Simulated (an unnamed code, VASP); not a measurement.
# HgBr (Kuzminite) in two plane-wave programs

One calculation is typed for both programs; each brings its own data sets and cutoff. How far apart do they land? The cell is taken from a series of VASP runs on this material, whose earlier steps may have relaxed, scaled or displaced it; both programs get it as it stands.

Calculated with the unnamed code; plane waves, with VASP 6.6.1 beside it; zone-centre phonons at PBEsol and zone-centre phonons at r2SCAN.

In doubt: the program warns that the response may not be converged on this k-mesh, which bears on the force constants and all frequencies.

## (1) Starting point

The structure is tetragonal, space group I4/mmm (No. 139). The conventional cell has a = 4.603 Å, b = 4.603 Å, c = 11.221 Å, α = 90.00°, β = 90.00°, γ = 90.00°. Hg has 5 Br at 2.58 to 3.28 Å and 1 Hg at 2.59 Å nearest. Nearest to Br lie 5 Hg at 2.58 to 3.28 Å. Farther neighbours and most contacts between anions are not listed.

## (2) the unnamed code: zone-centre phonons, PBEsol

The unnamed code runs on its default PAW (the set named soft_2) files.

Second derivatives magnify differences that forces hide, and they need a tight electronic threshold.

Input file input.yaml:

```yaml
crystal:
  lattice:
    - [-2.3012768394, 2.3012768394, 5.6105694391]
    - [2.3012768394, -2.3012768394, 5.6105694391]
    - [2.3012768394, 2.3012768394, -5.6105694391]
  atoms:
    - { symbol: Hg, position: [0.88443755, 0.88443755, 0.0] }
    - { symbol: Hg, position: [0.11556245, 0.11556245, 0.0] }
    - { symbol: Br, position: [0.6547355205, 0.6547355205, 0.0] }
    - { symbol: Br, position: [0.3452644795, 0.3452644795, 0.0] }
hamiltonian:
  xc: pbesol
  pseudopotentials: { kind: paw }
kpoints:
  mp_grid: { grid: [6, 6, 6] }
scf:
  occupations: { method: fixed }
phonons:
  method: dfpt
  qpoints: [[0, 0, 0]]
  dielectric: true
  rigid_motions: translations
```

On the command line:

```bash
$ dft run input.yaml --threads 4 --pin off --max-ram 9216MiB --backend cpu --events-out ev --progress --plain --runs-dir out
```

Numbers of over 12 decimals in the logs are rounded to 6 here.

Log:

```text
Engine: dft, aarch64-unknown-linux-gnu
Pseudopotentials: kind: paw
Pseudopotential: Hg, paw, valence charge 20, recommended cutoff 420 eV (normal), Hg.paw
Pseudopotential: Br, paw, valence charge 7, recommended cutoff 420 eV (normal), Br.paw
Functional definition: PBEsol
  exchange = pbesol_x
  correlation = pbesol_c
Crystal: 4 atoms, lattice volume = 118.851 Å³
Basis set: ecut = 420 eV, 2355 PW (Γ), exchange–correlation on 90×90×90 points (8 copies of the dense FFT grid, shifted against one another)
Bands: 33, of which v1, the nominal top of the filled ones, is band 27 counted from 1 (26 counted from 0)
Symmetry: 16 space group operations
k-points: 68 of 216 (irreducible under 2 space group operations, time reversal used)
Non-local potential: Hg, projectors of the file, l = 0: 3, l = 1: 2, l = 2: 2, l = 3: 1
Non-local potential: Br, projectors of the file, l = 0: 2, l = 1: 2, l = 2: 2
PAW form: soft (Blöchl's): semilocal exchange-correlation on the pseudo side does not see the compensation charge
PAW frozen core: Hg, regenerated for the run's functional, and the local potential with it (the file was generated under x = pbe(κ = 0.804, μ = 0.219515), c = pbe(β = 0.066725))
PAW frozen core: Br, regenerated for the run's functional, and the local potential with it (the file was generated under x = pbe(κ = 0.804, μ = 0.219515), c = pbe(β = 0.066725))
PAW one-centre angular grid: Hg, 590 points (default); XC on 64 Gauss nodes
PAW one-centre angular grid: Br, 110 points (default); XC on 64 Gauss nodes
Initial density: superposition of atomic densities (neutral atoms: chi_scale 0, normalization atom), corrected by the library's trained network
Initial wavefunctions: pseudopotential atomic-orbital guess
Functional: x = pbesol(κ = 0.804, μ = 0.123457), c = pbesol(β = 0.046)
SCF iter   1: F=—  HF=-32810.572173 eV  |F-HF|=—  |Δ(HF+E_count)|=         —  Δρ=2.43e-3  dr2=9.52e-3  ethr=1.77e-3  ⟨swp⟩=5.0  Hψ=8001  notcnv=0  defer=248
preconditioner: auto → Resta (q_TF=auto, 2.392 Å⁻¹)  ε∞=4.9  [insulator: Δε(μ)=1.762 eV  Ē_g=10.616 eV  n_scr=32 (ndim 8)  ℏωp=21.0 eV  f_vac=0.077  ε∞_Penn≈4.9]
SCF iter   2: F=—  HF=-32810.571614 eV  |F-HF|=—  |Δ(HF+E_count)|=   5.59e-4  Δρ=1.27e-3  dr2=2.71e-3  ethr=1.76e-5  ⟨swp⟩=3.1  Hψ=4985  notcnv=0  defer=270
SCF iter   3: F=—  HF=-32810.571140 eV  |F-HF|=—  |Δ(HF+E_count)|=   4.74e-4  Δρ=2.85e-4  dr2=1.10e-4  ethr=5.01e-6  ⟨swp⟩=2.0  Hψ=3567  notcnv=0  defer=270
SCF iter   4: F=—  HF=-32810.571168 eV  |F-HF|=—  |Δ(HF+E_count)|=   2.71e-5  Δρ=1.19e-4  dr2=2.31e-5  ethr=2.04e-7  ⟨swp⟩=2.2  Hψ=3162  notcnv=0  defer=233
SCF iter   5: F=—  HF=-32810.571193 eV  |F-HF|=—  |Δ(HF+E_count)|=   2.51e-5  Δρ=2.95e-5  dr2=1.71e-6  ethr=4.28e-8  ⟨swp⟩=2.1  Hψ=3210  notcnv=0  defer=197
SCF iter   6: F=—  HF=-32810.571119 eV  |F-HF|=—  |Δ(HF+E_count)|=   7.39e-5  Δρ=9.80e-6  dr2=1.41e-7  ethr=3.16e-9  ⟨swp⟩=2.0  Hψ=3422  notcnv=0  defer=122
SCF iter   7: F=—  HF=-32810.571119 eV  |F-HF|=—  |Δ(HF+E_count)|=   2.83e-7  Δρ=2.19e-6  dr2=5.09e-9  ethr=2.62e-10  ⟨swp⟩=2.0  Hψ=3338  notcnv=0  defer=122
SCF iter   8: F=—  HF=-32810.571119 eV  |F-HF|=—  |Δ(HF+E_count)|=   6.79e-9  Δρ=4.88e-7  dr2=4.21e-10  ethr=9.43e-12  ⟨swp⟩=2.4  Hψ=3831  notcnv=0  defer=122
SCF iter   9: F=-32810.571119 eV  HF=-32810.571119 eV  |F-HF|=6.55e-11  |Δ(HF+E_count)|=  3.57e-10  Δρ=1.21e-7  dr2=3.11e-11  ethr=1.00e-12  ⟨swp⟩=13.7  Hψ=16059  notcnv=0
SCF 1 converged in 9 iterations: F = -32810.571119 eV  dr2 = 3.11e-11
  greatest PAW one-centre occupation: 1.000 electrons in one spin orbital (limit 2), on the Hg atom at site 1 (counted from 0), in its partial waves of l = 0
NSCF: frozen V_eff on 3 k-points
DFPT response loops at Γ: preconditioner auto → Resta (q_TF=auto, 2.392 Å⁻¹)  ε∞=5.8 (no band partly filled); β = 1.00, the filter's whole step (`scf.mixing.beta` (0.50) is not read by the response loops at its default; to damp them type it under 1.00, their step now; it binds the ground state too); Broyden in place of MSR1
── the response to a field inside a basis, on 6×6×6 k-points: an SCF that follows is theirs, and a resumed run solves both again ──
Bands: 28, of which v1, the nominal top of the filled ones, is band 27 counted from 1 (26 counted from 0)
k-points: 28 of 216
Initial density: handed on by an earlier stage of this run
Initial wavefunctions: pseudopotential atomic-orbital guess (no wavefunctions were taken with the density)
Eigensolver: Dense (28 Hₖ)
SCF iter   1: F=—  HF=-32810.551359 eV  |F-HF|=—  |Δ(HF+E_count)|=         —  Δρ=1.67e-4  dr2=5.92e-6  ethr=1.00e-1
preconditioner: auto → Resta (q_TF=auto, 2.392 Å⁻¹)  ε∞=8.2  [insulator: Δε(μ)=1.883 eV  Ē_g=7.803 eV  n_scr=32 (ndim 8)  ℏωp=21.0 eV  f_vac=0.068  ε∞_Penn≈8.2]
SCF iter   2: F=—  HF=-32810.551364 eV  |F-HF|=—  |Δ(HF+E_count)|=   5.01e-6  Δρ=8.62e-5  dr2=1.61e-6  ethr=1.10e-8
SCF iter   3: F=-32810.551366 eV  HF=-32810.551366 eV  |F-HF|=5.25e-8  |Δ(HF+E_count)|=   2.41e-6  Δρ=9.84e-6  dr2=5.35e-8  ethr=2.99e-9
SCF 1 converged in 3 iterations: F = -32810.551366 eV  dr2 = 5.35e-8
DFPT response loops at Γ: preconditioner auto → Resta (q_TF=auto, 2.392 Å⁻¹)  ε∞=5.6 (no band partly filled); β = 1.00, the filter's whole step (`scf.mixing.beta` (0.50) is not read by the response loops at its default; to damp them type it under 1.00, their step now; it binds the ground state too); Broyden in place of MSR1
WARN: field response: ε∞ stands inside a basis, on 6×6×6 points; the force constants stand on the 6×6×6 k-mesh, whose period is 13.75 times the interband length at k = (0.3333, 0.3333, -0.3333), direct gap 2.501 eV, under 14: take them and everything formed from them as unconverged, and compare with a denser kpoints.mp_grid
SCF converged after 9 iterations
Free energy (F): -32810.571119 eV
Harris-Foulkes:  -32810.571119 eV  (|F-HF|=6.55e-11)
Internal energy: -32810.571119 eV  (E = F + TS)
E sigma→0 (E₀):  -32810.571119 eV
Fermi energy:    6.113625 eV
--- Per-component energies (eV) ---
  E_band       = -1061.062296
  E_kinetic    = 1472.575096
  E_local      = -7506.347953  (includes V_loc(G=0)·N_el)
  E_nonlocal   = 295.065932
  E_hartree    = 3158.910475
  E_xc         = -958.380163
  E_vxc        = -727.711669  (∫ρ·V_xc dr)
  E_paw        = -24008.159276  (= ΣΔE_a)
  E_vpaw       = -912.466383  (= ΣTr[D̂ρ^β])
  E_aug_tail   = 0.001810  (compensation charges beyond the density's cutoff)
  E_ewald      = -5265.078882
  E_core_change = 0.841843  (= ΣΔE_core)
  E_smearing   = -0.000000  (= −TS)
  E_closure    = -0.000000  (closes the sum)
  Σ components = -32810.571119   (vs F -32810.571119, Δ=0.00e0)
--- Band table (eV; the first three rows and the last of 68) ---
  k-point 0: bands = [... 23 lower, 4.3239, 4.3239, 4.7921, 4.7921, 9.0477, 11.9556, 11.9556, 12.8070, ... 2 higher]
  k-point 1: bands = [... 23 lower, 4.1618, 4.6929, 5.1401, 5.5901, 9.2303, 10.4084, 11.2786, 13.2065, ... 2 higher]
  k-point 2: bands = [... 23 lower, 3.8358, 4.4337, 4.8894, 5.4419, 9.2897, 10.8496, 11.1810, 12.4775, ... 2 higher]
  k-point 67: bands = [... 23 lower, 3.8249, 5.0695, 5.0695, 5.3475, 8.3984, 11.3122, 12.4889, 13.3406, ... 2 higher]
--- Phonons (Γ-DFPT): 4 representative perturbations + reference, on 68 of 216 k-points (Σ response iterations 12) ---
  k mesh reduced under 2 symmetry operations, with k and −k counted as one. Each operation leaves every solved perturbation unchanged. A smaller set is not considered because the run solves the response to a homogeneous field
  ASR residual: 5.749e-5 → 0.000e0 eV/Å²; symmetrization residual: 1.603e-5 eV/Å²
  ASR residual per site (eV/Å²): 5.75e-5 5.75e-5 1.47e-5 1.47e-5
  Γ frequencies (cm⁻¹): 0.00 0.00 0.00 32.65 32.65 41.90 41.90 87.07 87.07 120.87 151.15 202.29
  ε∞ (high-frequency dielectric tensor):
        5.140395     0.000000     0.000000
        0.000000     5.140395     0.000000
        0.000000     0.000000     9.574589
  ε⁰ (static dielectric tensor: ions relaxed, cell fixed):
       22.402211    -0.000000     0.000000
       -0.000000    22.402211     0.000000
        0.000000     0.000000    13.682299
  ε⁰ − ε∞ (ionic part):
       17.261816    -0.000000     0.000000
       -0.000000    17.261816     0.000000
        0.000000     0.000000     4.107709
  softest optical mode at Γ: 32.65 cm⁻¹; the repairs (sum rule, projections) moved no ω² at Γ by more than (0.86 cm⁻¹)²
  Born effective charges Z* (e; rows j = field, columns β = displacement):
    site 0:
         1.44598    0.00000    0.00000
         0.00000    1.44598    0.00000
         0.00000    0.00000    2.54485
    site 1:
         1.44598    0.00000   -0.00000
         0.00000    1.44598    0.00000
        -0.00000   -0.00000    2.54485
    site 2:
        -1.44598    0.00000    0.00000
         0.00000   -1.44598    0.00000
        -0.00000   -0.00000   -2.54485
    site 3:
        -1.44598   -0.00000   -0.00000
        -0.00000   -1.44598   -0.00000
         0.00000   -0.00000   -2.54485
  Z* charge neutrality: 5.259e-3 e pre-enforcement
  solved inside a basis spanned on kpoints, on 6×6×6 k-points, its susceptibility summed on 10×10×12: ε∞ is read to err by 3.4e-2, Z* by 2.3e-2 e (field_mesh: kpoints solves on kpoints); Z* is corrected for what the basis lacks
  optical modes at Γ without the LO–TO term, one row a degenerate level:
      ω (cm⁻¹)  modes    IR ((D/Å)²/amu)
         32.65      2             0.0000
         41.90      2             3.3767
         87.07      2             0.0000
[...]
optical modes at Γ + LO–TO along q̂ = [1.0000, 0.0000, 0.0000]:
      ω (cm⁻¹)  modes    IR ((D/Å)²/amu)
[...]
optical modes at Γ + LO–TO along q̂ = [0.0000, 1.0000, 0.0000]:
      ω (cm⁻¹)  modes    IR ((D/Å)²/amu)
[...]
151.15      1             5.2295
        202.29      1             0.0000
  optical modes at Γ + LO–TO along q̂ = [0.0000, 0.0000, 1.0000]:
      ω (cm⁻¹)  modes    IR ((D/Å)²/amu)
         32.65      2             0.0000
         41.90      2             3.3767
         87.07      2             0.0000
        120.87      1             0.0000
        180.69      1             5.2295
        202.29      1             0.0000
--- Phonons (arbitrary-q DFPT): 1 explicit q-point ---
  q = [0, 0, 0] (of the zone-centre solve; hermiticity 1.83e-6, symmetrization 9.14e-7): -0.00 -0.00 -0.00 32.65 32.65 41.90 41.90 87.07 87.07 120.87 151.15 202.29
  sum rule: each row above includes the acoustic sum rule's correction from the zone centre's row sums; it moved no ω² by more than (0.28 cm⁻¹)²
```

Elapsed: 1.9 min, on 4 threads of Arm Neoverse V1, shared host; peak memory 1.3 GiB; 7.2 min of CPU time.

(Continued in part 2 of 3.)

[Lines on the potential files, build, host, timing and source positions are cut from VASP's logs without a mark.]

[Logs are printed without paths, hosts, clocks, repeated set-up lines and the standing remarks that a program may print on its own settings, such as how far it seeks lower states.]

[Hosts, paths, dates, database ids (printed as entryN), source tags and the programs' standing remarks are cut or masked in the printed files.]
